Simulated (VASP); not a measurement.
# SrAg5 (P6/mmm) in VASP: single point with PBEsol

Aim: the single point of SrAg5 with PBEsol.

All numbers are computed with VASP 6.6.1; they aren't measurements. Logs are shortened: lines on timing, memory, paths and dates and some standing lists are left out, and cuts for length are marked.

## (1) The cell of the first run

It takes space group P6/mmm (No. 191, hexagonal). Conventional cell: a = 5.675 Å, b = 5.675 Å, c = 4.619 Å, α = 90.00°, β = 90.00°, γ = 120.00°. Sr (site symmetry 6/mmm) has 18 Ag at 3.28 to 3.66 Å within 4.3 Å. Ag (site symmetry -6m2) has 9 Ag at 2.83 to 3.28 Å and 3 Sr at 3.28 Å within 3.7 Å. Within 3.7 Å of Ag (site symmetry mmm) lie 8 Ag at 2.83 to 2.84 Å and 4 Sr at 3.66 Å.

## (2) Single point, PBEsol

The input, INCAR:

```
SYSTEM = SrAg5
  PREC = Accurate
  ENCUT = 520
  EDIFF = 1E-7
  ISMEAR = -1
  SIGMA = 0.1
  LREAL = .False.
  LASPH = .True.
  NELM = 100
  ALGO = Normal
  ISIF = 2
  LWAVE = .False.
  LCHARG = .False.
  GGA = PS
  NBANDS = 42
```

The input, KPOINTS:

```
Automatic mesh
0
Gamma
  5 5 5
  0 0 0
```

The input, POSCAR:

```
SrAg5
1.0
    5.6750000000      0.0000000000      0.0000000000
   -2.8375000000      4.9146941665      0.0000000000
    0.0000000000      0.0000000000      4.6190000000
Sr Ag
1 5
Direct
    0.0000000000      0.0000000000      0.0000000000
    0.3333333333      0.6666666667      0.0000000000
    0.6666666667      0.3333333333      0.0000000000
    0.5000000000      0.0000000000      0.5000000000
    0.5000000000      0.5000000000      0.5000000000
    0.0000000000      0.5000000000      0.5000000000
```

Potentials or basis: VASP PAW PBE potentials, release 64 (Sr_sv, Ag).

Command:

```console
$ cat potpaw_PBE.64/Sr_sv/POTCAR potpaw_PBE.64/Ag/POTCAR > POTCAR
$ mpirun -np 1 vasp_std > vasp.out
```

OUTCAR:

```text
SYSTEM = SrAg5
   PREC = Accurate
   ENCUT = 520
   EDIFF = 1E-7
   ISMEAR = -1
   LREAL = .False.
   LASPH = .True.
   NELM = 100
   ISIF = 2
   GGA = PS

 ion  position               nearest neighbor table
   1  0.000  0.000  0.000-   2 3.28   3 3.28   3 3.28   2 3.28   3 3.28   2 3.28   4 3.66   4 3.66
                             4 3.66   4 3.66   6 3.66   6 3.66   6 3.66   5 3.66   5 3.66   6 3.66
   2  0.333  0.667  0.000-   6 2.83   6 2.83   4 2.83   4 2.83   5 2.83   5 2.83   1 3.28   3 3.28
                             3 3.28   1 3.28   1 3.28   3 3.28
   3  0.667  0.333  0.000-   6 2.83   6 2.83   4 2.83   4 2.83   5 2.83   5 2.83   2 3.28   1 3.28
                             2 3.28   1 3.28   1 3.28   2 3.28
   4  0.500  0.000  0.500-   2 2.83   3 2.83   2 2.83   3 2.83   5 2.84   6 2.84   5 2.84   6 2.84
                             1 3.66   1 3.66   1 3.66   1 3.66
   5  0.500  0.500  0.500-   2 2.83   3 2.83   2 2.83   3 2.83   6 2.84   6 2.84   4 2.84   4 2.84
                             1 3.66   1 3.66   1 3.66   1 3.66
   6  0.000  0.500  0.500-   2 2.83   3 2.83   2 2.83   3 2.83   5 2.84   5 2.84   4 2.84   4 2.84
                             1 3.66   1 3.66   1 3.66   1 3.66

  LATTYP: Found a hexagonal cell.
 ALAT       =     5.6750000000
 C/A-ratio  =     0.8139207048

  Lattice vectors:

 A1 = (   5.6750000000,   0.0000000000,   0.0000000000)
 A2 = (  -2.8375000000,   4.9146941665,   0.0000000000)
 A3 = (   0.0000000000,   0.0000000000,   4.6190000000)

Analysis of symmetry for initial positions (statically):
=====================================================================
 Subroutine PRICEL returns:
 Original cell was already a primitive cell.

 Routine SETGRP: Setting up the symmetry group for a
 hexagonal supercell.

 Subroutine GETGRP returns: Found 24 space group operations
 (whereof 24 operations were pure point group operations)
 out of a pool of 24 trial point group operations.

The static configuration has the point symmetry D_6h.

Analysis of symmetry for dynamics (positions and initial velocities):
=====================================================================
 Subroutine PRICEL returns:
 Original cell was already a primitive cell.

 Routine SETGRP: Setting up the symmetry group for a
 hexagonal supercell.

 Subroutine GETGRP returns: Found 24 space group operations
 (whereof 24 operations were pure point group operations)
 out of a pool of 24 trial point group operations.

The dynamic configuration has the point symmetry D_6h.
[... 98 lines left out ...]
   LREAL  =      F    real-space projection
   EDIFFG = 0.1E-05   stopping-criterion for IOM
   NSW    =      0    number of steps for IOM
   IBRION =     -1    ionic relax: 0-MD 1-quasi-New 2-CG
   NFREE  =      0    steps in history (QN), initial steepest desc. (CG)
   ISIF   =      2    stress and relaxation
   ISYM   =      2    0-nonsym 1-usesym 2-fastsym
   POTIM  = 0.5000    time-step for ionic-motion
   TEBEG  =    0.0;   TEEND  =   0.0 temperature during run
   PSTRESS=    0.0 pullay stress
   NELECT =      65.0000    total number of electrons
   NUPDOWN=      -1.0000    fix difference up-down
   EMIN   =  10.00;   EMAX   =-10.00  energy-range for DOS
   EFERMI =   0.00;   METHOD = LEGACY
   ISMEAR =    -1;   SIGMA  =   0.10  broadening in eV -4-tet -1-fermi 0-gaus
   EFERMI_NEDOS =   21; number of points for ismear=-14 and -15
   IALGO  =     38    algorithm
   IMIX   =      4    mixing-type and parameters
     AMIX     =   0.40;   BMIX     =  1.00
     AMIX_MAG =   1.60;   BMIX_MAG =  1.00
  volume/ion in A,a.u.               =      21.47       144.90
  Fermi-wavevector in a.u.,A,eV,Ry     =   1.303294  2.462869 23.110531  1.698576
  Thomas-Fermi vector in A             =   2.434306
   LORBIT       =      0    0 simple, 1 ext, 2 COOP (PROOUT), +10 PAW based schemes
   GGA     = PS    functional components
   LHFCALC =     F    Hartree Fock is set to
   AEXX    =    0.0000 exact exchange contribution
   IVDW    =     0    specifies the selected vdW correction
   LEPSILON=     F    determine dielectric tensor
   LRPA    =     F    only Hartree local field effects (RPA)
 non-spin polarized calculation
  energy-cutoff  :      520.00
  volume of cell :      128.83
 maximum number of plane-waves:      3503
 NGX is ok and might be reduce to    42
   NGX = 21   NGY = 21   NGZ = 17

 number of electron      65.0000025 magnetization

 Free energy of the ion-electron system (eV)
  ---------------------------------------------------
  ext. energy  EPLUGINS =         0.00000000
  ---------------------------------------------------
  free energy    TOTEN  =       -19.40252091 eV

  energy without entropy =      -19.30331486  energy(sigma->0) =      -19.35291789

 E-fermi :   6.1725     XC(G=0): -10.9945

 val. band max:        6.1541776806   @ k =   0.4000   0.0000   0.2000
 cond. band min:       6.2411124403   @ k =   0.4000   0.0000   0.2000
 fundamental gap:      0.0869347597
 Fermi energy:         6.1724641605

 k-point     1 :       0.0000    0.0000    0.0000
  band No.  band energies     occupation
      1     -29.4955      2.00000
      2     -11.5443      2.00000
      3     -11.5443      2.00000
      4     -11.5262      2.00000
      5      -1.1561      2.00000
      6      -0.0580      2.00000
[... 664 lines left out ...]
     41      12.5355      0.00000
     42      13.5812      0.00000

------------------------ aborting loop because EDIFF is reached ----------------------------------------

  FORCE on cell =-STRESS in cart. coord.  units (eV):
  Direction    XX          YY          ZZ          XY          YZ          ZX
  --------------------------------------------------------------------------------------
  -------------------------------------------------------------------------------------
  Total       -1.8842261     -1.8842261     -1.1977274      0.0000000      0.0000000     -0.0000000
  in kB      -23.4332901    -23.4332901    -14.8956080      0.0000000      0.0000000     -0.0000000
  external PRESSURE =     -20.5873961 kB  Pullay stress =       0.0000000 kB

 VOLUME and BASIS-vectors are now :
 -----------------------------------------------------------------------------
  energy-cutoff  :      520.00
  volume of cell :      128.83
      direct lattice vectors                 reciprocal lattice vectors
     5.675000000  0.000000000  0.000000000     0.176211454  0.101735730  0.000000000
    -2.837500000  4.914694167  0.000000000     0.000000000  0.203471461  0.000000000
     0.000000000  0.000000000  4.619000000     0.000000000  0.000000000  0.216497077

 POSITION                                       TOTAL-FORCE (eV/Angst)
 -----------------------------------------------------------------------------------
      0.00000      0.00000      0.00000        -0.000000      0.000000      0.000000
     -0.00000      3.27646      0.00000         0.000000     -0.000000      0.000000
      2.83750      1.63823      0.00000         0.000000      0.000000     -0.000000
      2.83750      0.00000      2.30950        -0.000000      0.000000      0.000000
      1.41875      2.45735      2.30950        -0.000000      0.000000      0.000000
     -1.41875      2.45735      2.30950        -0.000000      0.000000      0.000000
 -----------------------------------------------------------------------------------
    total drift:                               -0.000000      0.000000      0.000000

  FREE ENERGIE OF THE ION-ELECTRON SYSTEM (eV)
  ---------------------------------------------------
  free  energy   TOTEN  =       -19.4025209075 eV

  energy  without entropy=      -19.3033148647  energy(sigma->0) =      -19.35291789
```

It took 76 s on 1 thread of Intel Xeon Platinum 8259CL at 2.50GHz (Skylake/Cascade Lake), shared host; peak memory 0.27 GiB.

Results:

```
Free energy : -19.4025 eV
Pressure    : -2.1 GPa
```

Stress tensor (GPa, compression positive):
```
-2.34  0.00  0.00
 0.00 -2.34  0.00
 0.00  0.00 -1.49
```

Caveat: the PAW data sets were made with another functional, which shifts forces and pressure a little.
